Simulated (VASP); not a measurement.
# LiRh (P-6m2) in VASP: further runs, part 2 of 2

VASP 6.6.1. Earlier steps stand in the parts before.

### Step 5. Single point, PBEsol (biaxial strain in the a-b plane: +2.0 %, then relaxed in part)

INCAR reads:

```
SYSTEM = LiRh
PREC     = Accurate       ! precision mode
ENCUT    = 520            ! plane-wave cutoff, eV
EDIFF    = 1E-6           ! SCF threshold, eV
ISMEAR   = 0              ! smearing method
SIGMA    = 0.1            ! smearing width, eV
LREAL    = .FALSE.        ! projectors in reciprocal space
LASPH    = .TRUE.         ! aspherical terms in the spheres
NELM     = 100            ! most SCF steps
ALGO     = Normal         ! electronic algorithm
ISIF     = 2              ! what is computed and relaxed
LWAVE    = .FALSE.        ! write WAVECAR
LCHARG   = .FALSE.        ! write CHGCAR
GGA      = PS             ! functional
NBANDS   = 16             ! bands
```

KPOINTS reads:

```
Automatic mesh
0
G
  18 18 10
  0 0 0
```

POSCAR reads:

```
LiRh
1.0
    2.6781705990      0.0000000000      0.0000000000
   -1.3390852995      2.3193637744      0.0000000000
    0.0000000000      0.0000000000      4.2985685847
Li Rh
1 1
Direct
    0.0000000000      0.0000000000      0.5000000000
    0.6666666667      0.3333333333      0.0000000000
```

Potentials or basis: VASP PAW PBE potentials, release 64 (Li_sv, Rh_pv).

Started as:

```
$ cat potpaw_PBE.64/Li_sv/POTCAR potpaw_PBE.64/Rh_pv/POTCAR > POTCAR
$ mpirun -np 1 vasp_std > vasp.out
```

OUTCAR:

```text
SYSTEM = LiRh
   PREC = Accurate
   ENCUT = 520
   EDIFF = 1E-6
   ISMEAR = 0
   LREAL = .FALSE.
   LASPH = .TRUE.
   NELM = 100
   ISIF = 2
   GGA = PS

 ion  position               nearest neighbor table
   1  0.000  0.000  0.500-   2 2.65   2 2.65   2 2.65   2 2.65   2 2.65   2 2.65
   2  0.667  0.333  0.000-   1 2.65   1 2.65   1 2.65   1 2.65   1 2.65   1 2.65

  LATTYP: Found a hexagonal cell.
 ALAT       =     2.6781705990
 C/A-ratio  =     1.6050391212

  Lattice vectors:

 A1 = (   2.6781705990,   0.0000000000,   0.0000000000)
 A2 = (  -1.3390852995,   2.3193637744,   0.0000000000)
 A3 = (   0.0000000000,   0.0000000000,   4.2985685847)

Analysis of symmetry for initial positions (statically):
=====================================================================
 Subroutine PRICEL returns:
 Original cell was already a primitive cell.

 Routine SETGRP: Setting up the symmetry group for a
 hexagonal supercell.

 Subroutine GETGRP returns: Found 12 space group operations
 (whereof 12 operations were pure point group operations)
 out of a pool of 24 trial point group operations.

The static configuration has the point symmetry D_3h.

Analysis of symmetry for dynamics (positions and initial velocities):
=====================================================================
 Subroutine PRICEL returns:
 Original cell was already a primitive cell.

 Routine SETGRP: Setting up the symmetry group for a
 hexagonal supercell.

 Subroutine GETGRP returns: Found 12 space group operations
 (whereof 12 operations were pure point group operations)
 out of a pool of 24 trial point group operations.

The dynamic configuration has the point symmetry D_3h.

 Subroutine INISYM returns: Found 12 space group operations
 (whereof 12 operations are pure point group operations),
 and found     1 'primitive' translations

----------------------------------------------------------------------------------------

[... 111 lines left out ...]
     AMIX     =   0.40;   BMIX     =  1.00
     AMIX_MAG =   1.60;   BMIX_MAG =  1.00
  volume/ion in A,a.u.               =      13.35        90.09
  Fermi-wavevector in a.u.,A,eV,Ry     =   1.435452  2.712611 28.035110  2.060522
  Thomas-Fermi vector in A             =   2.554749
   LORBIT       =      0    0 simple, 1 ext, 2 COOP (PROOUT), +10 PAW based schemes
   GGA     = PS    functional components
   LHFCALC =     F    Hartree Fock is set to
   AEXX    =    0.0000 exact exchange contribution
   IVDW    =     0    specifies the selected vdW correction
   LEPSILON=     F    determine dielectric tensor
   LRPA    =     F    only Hartree local field effects (RPA)
 non-spin polarized calculation
 Gauss-broadening in eV      SIGMA  =   0.10
  energy-cutoff  :      520.00
  volume of cell :       26.70
 maximum number of plane-waves:       744
 NGX is ok and might be reduce to    20
   NGX =  9   NGY =  9   NGZ = 15

 number of electron      18.0000007 magnetization

 Free energy of the ion-electron system (eV)
  ---------------------------------------------------
  ext. energy  EPLUGINS =         0.00000000
  ---------------------------------------------------
  free energy    TOTEN  =       -10.35486629 eV

  energy without entropy =      -10.34819929  energy(sigma->0) =      -10.35153279

 E-fermi :   6.2918     XC(G=0): -11.3508

 val. band max:        6.2885984958   @ k =   0.1667   0.0556   0.2000
 cond. band min:       6.2918438355   @ k =   0.2222  -0.0000   0.0000
 fundamental gap:      0.0032453397
 Fermi energy:         6.2917996299

 k-point     1 :       0.0000    0.0000    0.0000
  band No.  band energies     occupation
      1     -39.3016      2.00000
      2     -39.3016      2.00000
      3     -39.2637      2.00000
      4     -38.1209      2.00000
      5       0.4664      2.00000
      6       2.8641      2.00000
[... 433 lines left out ...]
      3     -39.1799      2.00000
      4     -38.0608      2.00000
      5       2.0384      2.00000
      6       3.0880      2.00000
[... 8 lines left out ...]
     15      19.3888      0.00000
     16      21.6019      0.00000

 [... further k-points ...]

------------------------ aborting loop because EDIFF is reached ----------------------------------------

  FORCE on cell =-STRESS in cart. coord.  units (eV):
  Direction    XX          YY          ZZ          XY          YZ          ZX
  --------------------------------------------------------------------------------------
  -------------------------------------------------------------------------------------
  Total       -1.2618861     -1.2618861      0.0072034      0.0000000     -0.0000000     -0.0000000
  in kB      -75.7181138    -75.7181138      0.4322326      0.0000000     -0.0000000     -0.0000000
  external PRESSURE =     -50.3346650 kB  Pullay stress =       0.0000000 kB

 VOLUME and BASIS-vectors are now :
 -----------------------------------------------------------------------------
  energy-cutoff  :      520.00
  volume of cell :       26.70
      direct lattice vectors                 reciprocal lattice vectors
     2.678170599  0.000000000  0.000000000     0.373389208  0.215576360  0.000000000
    -1.339085299  2.319363774  0.000000000     0.000000000  0.431152720  0.000000000
     0.000000000  0.000000000  4.298568585     0.000000000  0.000000000  0.232635581

 POSITION                                       TOTAL-FORCE (eV/Angst)
 -----------------------------------------------------------------------------------
      0.00000      0.00000      2.14928        -0.000000      0.000000      0.000000
      1.33909      0.77312      0.00000         0.000000      0.000000      0.000000
 -----------------------------------------------------------------------------------
    total drift:                               -0.000001      0.000000      0.000000

  FREE ENERGIE OF THE ION-ELECTRON SYSTEM (eV)
  ---------------------------------------------------
  free  energy   TOTEN  =       -10.3548662937 eV

  energy  without entropy=      -10.3481992896  energy(sigma->0) =      -10.35153279
```

OSZICAR:

```text
N       E                     dE             d eps       ncg     rms          rms(c)
DAV:   1     0.143072648383E+03    0.14307E+03   -0.10957E+04  7104   0.125E+03
DAV:   2    -0.611988969988E+01   -0.14919E+03   -0.14387E+03  8136   0.343E+02
DAV:   3    -0.109884275631E+02   -0.48685E+01   -0.47604E+01 11768   0.536E+01
DAV:   4    -0.111954979620E+02   -0.20707E+00   -0.20703E+00  7952   0.858E+00
DAV:   5    -0.111972810954E+02   -0.17831E-02   -0.17831E-02  9576   0.797E-01    0.882E+00
DAV:   6    -0.105306637408E+02    0.66662E+00   -0.38096E+00  8624   0.233E+01    0.271E+00
DAV:   7    -0.103669087944E+02    0.16375E+00   -0.45082E-01  8416   0.665E+00    0.114E+00
DAV:   8    -0.103554240927E+02    0.11485E-01   -0.13747E-02  9304   0.102E+00    0.325E-01
DAV:   9    -0.103548386137E+02    0.58548E-03   -0.22648E-03  9256   0.380E-01    0.817E-02
DAV:  10    -0.103548615984E+02   -0.22985E-04   -0.14186E-04  8464   0.109E-01    0.178E-02
DAV:  11    -0.103548671251E+02   -0.55267E-05   -0.14340E-05  9160   0.310E-02    0.578E-03
DAV:  12    -0.103548662937E+02    0.83140E-06   -0.71500E-07  6864   0.836E-03
   1 F= -.10354866E+02 E0= -.10351533E+02  d E =-.666700E-02
```

Wall time 61 s (1 thread of Intel Xeon 8259CL, shared host); peak memory 0.21 GiB.

What came out:

```
Free energy            : -10.3549 eV
Band gap on the k mesh : zero (bands 9 and 10 overlap by 1.72 eV)
```

Levels at points of the mesh, in eV from the Fermi level:
```
           k point  band 5  band 6  band 7  band 8  band 9  band 10  band 11  band 12  band 13  band 14
(0.00, 0.00, 0.00)   -5.83   -3.43   -1.99   -1.99    0.29     0.29     1.00     7.86    17.50    18.11
(0.50, 0.00, 0.00)   -4.66   -3.38   -1.91   -0.38    1.48     1.53     4.91     8.19    10.26    12.33
(0.00, 0.00, 0.50)   -5.54   -2.21   -1.98   -1.98   -1.85     0.25     0.25    12.43    15.13    17.59
(0.50, 0.00, 0.50)   -4.63   -3.56   -0.62   -0.48    1.48     1.93     2.37     8.19     8.65    14.50
```

Caveat: the cell differs from its parent crystal (biaxial strain in the a-b plane: +2.0 %, then relaxed in part); the cutoff is under 1.25 times the usual one of these potentials, so pressure, stress and relaxed cells hold a basis-set (Pulay) error; the PAW data sets were made with another functional, which shifts forces and pressure a little.

### Step 6. Single point, PBEsol (biaxial strain in the a-b plane: +2.0 %)

INCAR reads:

```
  PREC = Accurate
  ENCUT = 520
  EDIFF = 1E-7
  ISMEAR = 0
  SIGMA = 0.1
  LREAL = F
  LASPH = T
  NELM = 60
  ALGO = Fast
  ISIF = 2
  LWAVE = F
  LCHARG = F
  GGA = PS
  NBANDS = 16
```

KPOINTS reads:

```
regular mesh
0
Gamma
  18 18 10
```

Changes to POSCAR since step 5:

```diff
@@ -4,3 +4,3 @@
    -1.3390852995      2.3193637744      0.0000000000
-    0.0000000000      0.0000000000      4.2985685847
+    0.0000000000      0.0000000000      4.2740840578
 Li Rh
```

Potentials or basis: VASP PAW PBE potentials, release 64 (Li_sv, Rh_pv).

Started as:

```
$ cat potpaw_PBE.64/Li_sv/POTCAR potpaw_PBE.64/Rh_pv/POTCAR > POTCAR
$ mpirun -np 1 vasp_std > vasp.out
```

OUTCAR:

```text
PREC = Accurate
   ENCUT = 520
   EDIFF = 1E-7
   ISMEAR = 0
   LREAL = F
   LASPH = T
   NELM = 60
   ISIF = 2
   GGA = PS

 ion  position               nearest neighbor table
   1  0.000  0.000  0.500-   2 2.64   2 2.64   2 2.64   2 2.64   2 2.64   2 2.64
   2  0.667  0.333  0.000-   1 2.64   1 2.64   1 2.64   1 2.64   1 2.64   1 2.64

  LATTYP: Found a hexagonal cell.
 ALAT       =     2.6781705990
 C/A-ratio  =     1.5958968631

  Lattice vectors:

 A1 = (   2.6781705990,   0.0000000000,   0.0000000000)
 A2 = (  -1.3390852995,   2.3193637744,   0.0000000000)
 A3 = (   0.0000000000,   0.0000000000,   4.2740840578)

Analysis of symmetry for initial positions (statically):
=====================================================================
 Subroutine PRICEL returns:
 Original cell was already a primitive cell.

 Routine SETGRP: Setting up the symmetry group for a
 hexagonal supercell.

 Subroutine GETGRP returns: Found 12 space group operations
 (whereof 12 operations were pure point group operations)
 out of a pool of 24 trial point group operations.

The static configuration has the point symmetry D_3h.

Analysis of symmetry for dynamics (positions and initial velocities):
=====================================================================
 Subroutine PRICEL returns:
 Original cell was already a primitive cell.

 Routine SETGRP: Setting up the symmetry group for a
 hexagonal supercell.

 Subroutine GETGRP returns: Found 12 space group operations
 (whereof 12 operations were pure point group operations)
 out of a pool of 24 trial point group operations.

The dynamic configuration has the point symmetry D_3h.

 Subroutine INISYM returns: Found 12 space group operations
 (whereof 12 operations are pure point group operations),
 and found     1 'primitive' translations

[... 110 lines left out ...]
   EFERMI_NEDOS =   21; number of points for ismear=-14 and -15
   IALGO  =     68    algorithm
   IMIX   =      4    mixing-type and parameters
     AMIX     =   0.40;   BMIX     =  1.00
     AMIX_MAG =   1.60;   BMIX_MAG =  1.00
  volume/ion in A,a.u.               =      13.27        89.58
  Fermi-wavevector in a.u.,A,eV,Ry     =   1.438188  2.717781 28.142076  2.068384
  Thomas-Fermi vector in A             =   2.557182
   LORBIT       =      0    0 simple, 1 ext, 2 COOP (PROOUT), +10 PAW based schemes
   GGA     = PS    functional components
   LHFCALC =     F    Hartree Fock is set to
   AEXX    =    0.0000 exact exchange contribution
   IVDW    =     0    specifies the selected vdW correction
   LEPSILON=     F    determine dielectric tensor
   LRPA    =     F    only Hartree local field effects (RPA)
 non-spin polarized calculation
 RMM-DIIS sequential band-by-band and
 Gauss-broadening in eV      SIGMA  =   0.10
  energy-cutoff  :      520.00
  volume of cell :       26.55
 maximum number of plane-waves:       744
 NGX is ok and might be reduce to    20
   NGX =  9   NGY =  9   NGZ = 15

 number of electron      18.0000004 magnetization

 Free energy of the ion-electron system (eV)
  ---------------------------------------------------
  ext. energy  EPLUGINS =         0.00000000
  ---------------------------------------------------
  free energy    TOTEN  =       -10.35417645 eV

  energy without entropy =      -10.34751527  energy(sigma->0) =      -10.35084586

 E-fermi :   6.3356     XC(G=0): -11.3814

 val. band max:        6.3326981709   @ k =   0.1667   0.0556   0.2000
 cond. band min:       6.3370561113   @ k =   0.2222   0.0000   0.0000
 fundamental gap:      0.0043579403
 Fermi energy:         6.3355713609

 k-point     1 :       0.0000    0.0000    0.0000
  band No.  band energies     occupation
      1     -39.2531      2.00000
      2     -39.2531      2.00000
      3     -39.2139      2.00000
      4     -38.0439      2.00000
      5       0.5070      2.00000
      6       2.9113      2.00000
[... 433 lines left out ...]
      3     -39.1299      2.00000
      4     -37.9834      2.00000
      5       2.0792      2.00000
      6       3.1316      2.00000
[... 8 lines left out ...]
     15      19.5292      0.00000
     16      21.7525      0.00000

 [... further k-points ...]

------------------------ aborting loop because EDIFF is reached ----------------------------------------

  FORCE on cell =-STRESS in cart. coord.  units (eV):
  Direction    XX          YY          ZZ          XY          YZ          ZX
  --------------------------------------------------------------------------------------
  -------------------------------------------------------------------------------------
  Total       -1.2457276     -1.2457276      0.1592959      0.0000000     -0.0000000     -0.0000000
  in kB      -75.1767396    -75.1767396      9.6131330      0.0000000     -0.0000000     -0.0000000
  external PRESSURE =     -46.9134487 kB  Pullay stress =       0.0000000 kB

 VOLUME and BASIS-vectors are now :
 -----------------------------------------------------------------------------
  energy-cutoff  :      520.00
  volume of cell :       26.55
      direct lattice vectors                 reciprocal lattice vectors
     2.678170599  0.000000000  0.000000000     0.373389208  0.215576360  0.000000000
    -1.339085299  2.319363774  0.000000000     0.000000000  0.431152720  0.000000000
     0.000000000  0.000000000  4.274084058     0.000000000  0.000000000  0.233968258

 POSITION                                       TOTAL-FORCE (eV/Angst)
 -----------------------------------------------------------------------------------
      0.00000      0.00000      2.13704        -0.000000      0.000000      0.000000
      1.33909      0.77312      0.00000         0.000000      0.000000      0.000000
 -----------------------------------------------------------------------------------
    total drift:                               -0.000001      0.000000      0.000000

  FREE ENERGIE OF THE ION-ELECTRON SYSTEM (eV)
  ---------------------------------------------------
  free  energy   TOTEN  =       -10.3541764529 eV

  energy  without entropy=      -10.3475152653  energy(sigma->0) =      -10.35084586
```

stdout:

```text
POSCAR found type information on POSCAR LiRh
 POSCAR found :  2 types and       2 ions
 scaLAPACK will be used
[... 25 lines left out ...]
 num prob WARNING in EDDRMM: call to ZHEGV failed, returncode =   6  3      6
 num prob WARNING in EDDRMM: call to ZHEGV failed, returncode =   6  3     10
 num prob  num prob  num prob  num prob RMM:  19    -0.103541763741E+02    0.45347E-06   -0.32237E-07  7722   0.374E-03    0.571E-03
 num prob  num prob WARNING in EDDRMM: call to ZHEGV failed, returncode =   8  4     13
 num prob  num prob  num prob  num prob  num prob  num prob  num prob  num prob  num prob  num prob  num prob  num prob  num prob RMM:  20    -0.103541764529E+02   -0.78738E-07   -0.10534E-07  6894   0.213E-03
```

It took 1.7 min on 1 thread of Intel Xeon 8259CL, shared host; peak memory 0.2 GiB.

What came out:

| Property | Result |
| --- | --- |
| Free energy | -10.3542 eV |
| Band gap on the k mesh | zero (bands 9 and 10 overlap by 1.73 eV) |

Caveat: the cell differs from its parent crystal (biaxial strain in the a-b plane: +2.0 %); the cutoff is under 1.25 times the usual one of these potentials, so pressure, stress and relaxed cells hold a basis-set (Pulay) error; the PAW data sets were made with another functional, which shifts forces and pressure a little.

### Step 7. Overview

| cell | gap on the mesh (eV) |
| --- | --- |
| a = 2.521, b = 2.521, c = 4.430 Å, angles 90.0, 90.0, 120.0°, 2 atoms | none |
| a = 2.573, b = 2.573, c = 4.349 Å, angles 90.0, 90.0, 120.0°, 2 atoms | none |
| a = 2.573, b = 2.573, c = 4.378 Å, angles 90.0, 90.0, 120.0°, 2 atoms | none |
| a = 2.678, b = 2.678, c = 4.299 Å, angles 90.0, 90.0, 120.0°, 2 atoms | none |
| a = 2.678, b = 2.678, c = 4.274 Å, angles 90.0, 90.0, 120.0°, 2 atoms | none |

Alike in all rows: task single point; level PBEsol; potentials or basis VASP PAW PBE potentials, release 64 (Li_sv, Rh_pv); no spin polarisation; k mesh 18 × 18 × 10; cutoff (eV) 520; smearing gaussian 0.1 eV.

Caveats: the cutoff is under 1.25 times the usual one of these potentials, so pressure, stress and relaxed cells hold a basis-set (Pulay) error; the PAW data sets were made with another functional, which shifts forces and pressure a little.

Absolute energies hang on the potentials; compare differences alone.
